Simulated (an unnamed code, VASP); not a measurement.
# TiS2: VASP beside the unnamed code, part 2 of 2

Wanted: the spread between two codes on one cell, functional and k mesh. The cell is taken from a series of runs on this material, whose earlier steps may have relaxed, scaled, displaced or heated it; both programs get it as it stands.

VASP 6.6.1 and the unnamed code.

So far: Set-up; VASP: zone-centre phonons, PBEsol.

### 3. The unnamed code: zone-centre phonons, PBEsol

Level of this step: the unnamed code beside VASP: Kohn-Sham DFT, plane waves, PBEsol (unnamed code).

The unnamed code runs on its default PAW (the set named soft_2) files.

The same cell, functional, mesh and smearing now go to the unnamed code, which takes its cutoff from its data sets.

input.yaml reads:

```yaml
crystal:
  lattice:
    - [3.412, 0.0, 0.0]
    - [-1.706, 2.9548786777, 0.0]
    - [0.0, 0.0, 5.695]
  atoms:
    - { symbol: Ti, position: [0.0, 0.0, 0.0] }
    - { symbol: S, position: [0.3333333333, 0.6666666667, 0.245769358] }
    - { symbol: S, position: [0.6666666667, 0.3333333333, 0.754230642] }
kpoints:
  mp_grid: { grid: [15, 15, 8] }
hamiltonian:
  xc: pbesol
scf:
  occupations: { method: methfessel_paxton, width: 0.15 }
output:
  eigenvalues: true
phonons:
  method: dfpt
```

Launch:

```
$ dft run input.yaml --threads 4 --pin off --max-ram 7168MiB --backend cpu --events-out ev --progress --plain --runs-dir out
```

Numbers of over 12 decimals in the logs are rounded to 6 here.

The program printed:

```text
Engine: dft, aarch64-unknown-linux-gnu
Pseudopotentials: kind: paw
Pseudopotential: Ti, paw, valence charge 12, recommended cutoff 420 eV (normal), Ti.paw
Pseudopotential: S, paw, valence charge 6, recommended cutoff 420 eV (normal), S.paw
Functional definition: PBEsol
  exchange = pbesol_x
  correlation = pbesol_c
Crystal: 3 atoms, lattice volume = 57.417 Å³
Basis set: ecut = 420 eV, 1123 PW (Γ), exchange–correlation on 48×48×80 points (8 copies of the dense FFT grid, shifted against one another)
Bands: 16, of which v1, the nominal top of the filled ones, is band 12 counted from 1 (11 counted from 0)
Symmetry: 12 space group operations
k-points: 488 of 1800 (irreducible under 2 space group operations, time reversal used)
Non-local potential: Ti, projectors of the file, l = 0: 3, l = 1: 2, l = 2: 3, l = 3: 1
Non-local potential: S, projectors of the file, l = 0: 2, l = 1: 2, l = 2: 2
PAW form: soft (Blöchl's): semilocal exchange-correlation on the pseudo side does not see the compensation charge
PAW frozen core: Ti, regenerated for the run's functional, and the local potential with it (the file was generated under x = pbe(κ = 0.804, μ = 0.219515), c = pbe(β = 0.066725))
PAW frozen core: S, regenerated for the run's functional, and the local potential with it (the file was generated under x = pbe(κ = 0.804, μ = 0.219515), c = pbe(β = 0.066725))
PAW one-centre angular grid: Ti, 590 points (default); XC on 64 Gauss nodes
PAW one-centre angular grid: S, 110 points (default); XC on 64 Gauss nodes
Initial density: superposition of atomic densities (neutral atoms: chi_scale 0, normalization atom), corrected by the library's trained network
Initial wavefunctions: pseudopotential atomic-orbital guess
Functional: x = pbesol(κ = 0.804, μ = 0.123457), c = pbesol(β = 0.046)
SCF iter   1: F=—  HF=-4247.731292 eV  |F-HF|=—  |Δ(HF+E_count)|=         —  Δρ=4.63e-3  dr2=1.30e-2  ethr=1.77e-3  ⟨swp⟩=5.0  Hψ=40208  notcnv=0
preconditioner: auto → Kerker (q_TF=auto, 2.359 Å⁻¹)  [metal: Δε(μ)=0.017 eV  Ē_g=7.026 eV  σ=0.150 eV  W_gap=0.10  n_scr=10 (ndim 8)  ℏωp=19.6 eV  f_vac=0.009  D(μ)=0.38/eV (n_scr^D=0)]
SCF iter   2: F=—  HF=-4247.728265 eV  |F-HF|=—  |Δ(HF+E_count)|=   3.03e-3  S|Δr|=    0.00e0  Δρ=2.48e-3  dr2=4.34e-3  ethr=5.40e-5  ⟨swp⟩=1.1  Hψ=12059  notcnv=0
SCF iter   3: F=—  HF=-4247.727386 eV  |F-HF|=—  |Δ(HF+E_count)|=   8.79e-4  S|Δr|=    0.00e0  Δρ=4.83e-4  dr2=1.85e-4  ethr=1.81e-5  ⟨swp⟩=2.0  Hψ=11297  notcnv=0
SCF iter   4: F=—  HF=-4247.727417 eV  |F-HF|=—  |Δ(HF+E_count)|=   3.13e-5  S|Δr|=    0.00e0  Δρ=1.52e-4  dr2=2.46e-5  ethr=7.72e-7  ⟨swp⟩=2.5  Hψ=11746  notcnv=0
SCF iter   5: F=—  HF=-4247.727429 eV  |F-HF|=—  |Δ(HF+E_count)|=   1.17e-5  S|Δr|=    0.00e0  Δρ=4.23e-5  dr2=3.96e-6  ethr=1.02e-7  ⟨swp⟩=2.0  Hψ=10762  notcnv=0
SCF iter   6: F=—  HF=-4247.727430 eV  |F-HF|=—  |Δ(HF+E_count)|=   6.72e-7  S|Δr|=    0.00e0  Δρ=1.43e-5  dr2=3.61e-7  ethr=1.65e-8  ⟨swp⟩=2.2  Hψ=10483  notcnv=0
SCF iter   7: F=—  HF=-4247.727429 eV  |F-HF|=—  |Δ(HF+E_count)|=   4.08e-7  S|Δr|=    0.00e0  Δρ=3.94e-6  dr2=1.33e-8  ethr=1.50e-9  ⟨swp⟩=2.0  Hψ=10732  notcnv=0
SCF iter   8: F=—  HF=-4247.727429 eV  |F-HF|=—  |Δ(HF+E_count)|=   4.32e-9  S|Δr|=    0.00e0  Δρ=9.83e-7  dr2=8.01e-10  ethr=5.56e-11  ⟨swp⟩=2.5  Hψ=11373  notcnv=0
SCF iter   9: F=—  HF=-4247.727429 eV  |F-HF|=—  |Δ(HF+E_count)|=  1.61e-10  S|Δr|=    0.00e0  Δρ=1.70e-7  dr2=2.16e-11  ethr=3.34e-12  ⟨swp⟩=2.7  Hψ=11786  notcnv=0
SCF iter  10: F=-4247.727429 eV  HF=-4247.727429 eV  |F-HF|=0.00e0  |Δ(HF+E_count)|=  1.18e-11  S|Δr|=    0.00e0  Δρ=5.68e-8  dr2=2.72e-12  ethr=1.00e-12  ⟨swp⟩=5.0  Hψ=31420  notcnv=0
SCF 1 converged in 10 iterations: F = -4247.727429 eV  dr2 = 2.72e-12
  greatest PAW one-centre occupation: 0.999 electrons in one spin orbital (limit 2), on the Ti atom at site 0 (counted from 0), in its partial waves of l = 0
DFPT response loops at Γ: preconditioner auto → Kerker (q_TF=auto, 2.359 Å⁻¹) (partly filled bands, converged f_vac=0.008); β = 1.00, the filter's whole step (`scf.mixing.beta` (0.50) is not read by the response loops under this deck's `scf.mixing.preconditioner`; to damp them name `kerker` or `kerker_dos`, under which they read `scf.mixing.beta`, and type it under 1.00, their step now; both keys bind the ground state too); Broyden in place of MSR1
SCF converged after 10 iterations
Stability not checked: this state was not tested for a lower state beside it, because cold or Methfessel-Paxton smearing, or corrected tetrahedra, fill the levels in a way that the test cannot read (fill_not_monotonic; see scf.lower_state_search)
Free energy (F): -4247.727429 eV
Harris-Foulkes:  -4247.727429 eV  (|F-HF|=0.00e0)
Internal energy: -4247.728191 eV  (E = F + TS)
E sigma→0 (E₀):  -4247.727620 eV
Entropy (-TS):   0.000762 eV (0.254 meV/atom)
Fermi energy:    7.716384 eV
Step filling:    the computed levels leave a gap of 0.0004 eV = 0.0 smearing widths at the electron count; against every level under it full and every level over it empty, smearing changes F+E_penalty+E_count by -3.21e-3 meV and its σ→0 estimate by -0.194 meV
--- Per-component energies (eV) ---
  E_band       = -216.062173
  E_kinetic    = 484.690407
  E_local      = -1591.880168  (includes V_loc(G=0)·N_el)
  E_nonlocal   = 64.305709
  E_hartree    = 651.023455
  E_xc         = -289.528656
  E_vxc        = -297.003563  (∫ρ·V_xc dr)
  E_paw        = -2189.447456  (= ΣΔE_a)
  E_vpaw       = -178.221567  (= ΣTr[D̂ρ^β])
  E_aug_tail   = 0.000128  (compensation charges beyond the density's cutoff)
  E_ewald      = -1377.154892
  E_core_change = 0.263283  (= ΣΔE_core)
  E_smearing   = 0.000762  (= −TS)
  E_closure    = 0.000000  (closes the sum)
  Σ components = -4247.727429   (vs F -4247.727429, Δ=0.00e0)
--- Band table (eV; the first three rows and the last of 488) ---
  k-point 0: bands = [... 8 lower, 4.8337, 7.6836, 7.7751, 7.7751, 8.1571, 8.1571, 8.6436, 11.2794]
  k-point 1: bands = [... 8 lower, 4.8394, 7.2907, 7.7504, 7.7504, 8.1549, 8.1549, 8.8379, 11.3211]
  k-point 2: bands = [... 8 lower, 4.8533, 6.5330, 7.6926, 7.6926, 8.1488, 8.1488, 9.0722, 11.4222]
  k-point 487: bands = [... 8 lower, 4.4697, 4.6591, 5.1423, 5.9645, 8.6540, 9.2906, 9.4441, 10.6161]
--- Phonons (Γ-DFPT): 4 representative perturbations + reference, on 488 of 1800 k-points (Σ response iterations 12) ---
  k mesh reduced under 2 symmetry operations, with k and −k counted as one. Each operation leaves every solved perturbation unchanged. A smaller set is not used because it would not reduce the number of displacements times k-points to solve
  ASR residual: 1.223e-5 → 0.000e0 eV/Å²; symmetrization residual: 2.442e-6 eV/Å²
  ASR residual per site (eV/Å²): 4.13e-6 1.22e-5 1.22e-5
  Γ frequencies (cm⁻¹): 0.00 0.00 0.00 144.04 144.04 239.88 239.88 321.92 355.33
  non-analytic LO–TO correction: not included (Born effective charges unavailable; polar crystals: no LO–TO splitting at Γ)
```

The job ended after 79 s (4 threads of Arm Neoverse N1, shared host; peak memory 1.6 GiB).

In the SCF lines HF is the Harris–Foulkes energy and dr2 the Hartree energy of the density residual, in eV; the loop may stop once dr2 is under the threshold and the program's other checks hold. Hψ counts applications of the Hamiltonian.

### 4. Comparison

Known differences besides the potentials themselves: the cutoff is 420 eV in the unnamed code and 500 eV in VASP; the unnamed code makes its cores anew for this functional, VASP keeps those of its PBE data sets. Total energies have different zeros and are not compared.

Both answers:

```tsv
quantity	unnamed code	VASP	difference
optical mode 1 to 2 (cm⁻¹)	144.0	144.9	-0.57 %
optical mode 3 to 4 (cm⁻¹)	239.9	240.3	-0.16 %
optical mode 5 (cm⁻¹)	321.9	322.2	-0.09 %
optical mode 6 (cm⁻¹)	355.3	356.9	-0.45 %
```

Modes are paired by rising frequency, not by their patterns, so a pair may set unlike modes beside each other; they are those without the splitting of longitudinal modes.

### 5. Results

```
r.m.s. difference of the optical zone-centre modes, each program's sorted by frequency (zone-centre phonons, PBEsol) : 0.85 cm⁻¹
difference in optical mode 1 to 2 (zone-centre phonons, PBEsol)                                                      : -0.6 %
```

In words: The r.m.s. difference of the optical zone-centre modes, each program's sorted by frequency is 0.85 cm⁻¹ (zone-centre phonons, PBEsol). Among the rows given in per cent, the largest difference of the zone-centre phonons, PBEsol pair is in optical mode 1 to 2, -0.6 %. How closely two codes agree says nothing of how well the functional describes the real material.

[Lines on the potential files, build, host, timing and source positions are cut from VASP's logs without a mark.]

[Logs are printed without paths, hosts, clocks, repeated set-up lines and the standing remarks that a program may print on its own settings, such as how far it seeks lower states.]

[Hosts, paths, dates, database ids (printed as entryN), source tags and the programs' standing remarks are cut or masked in the printed files.]

[VASP runs that did not converge can be left out without a line of their own.]
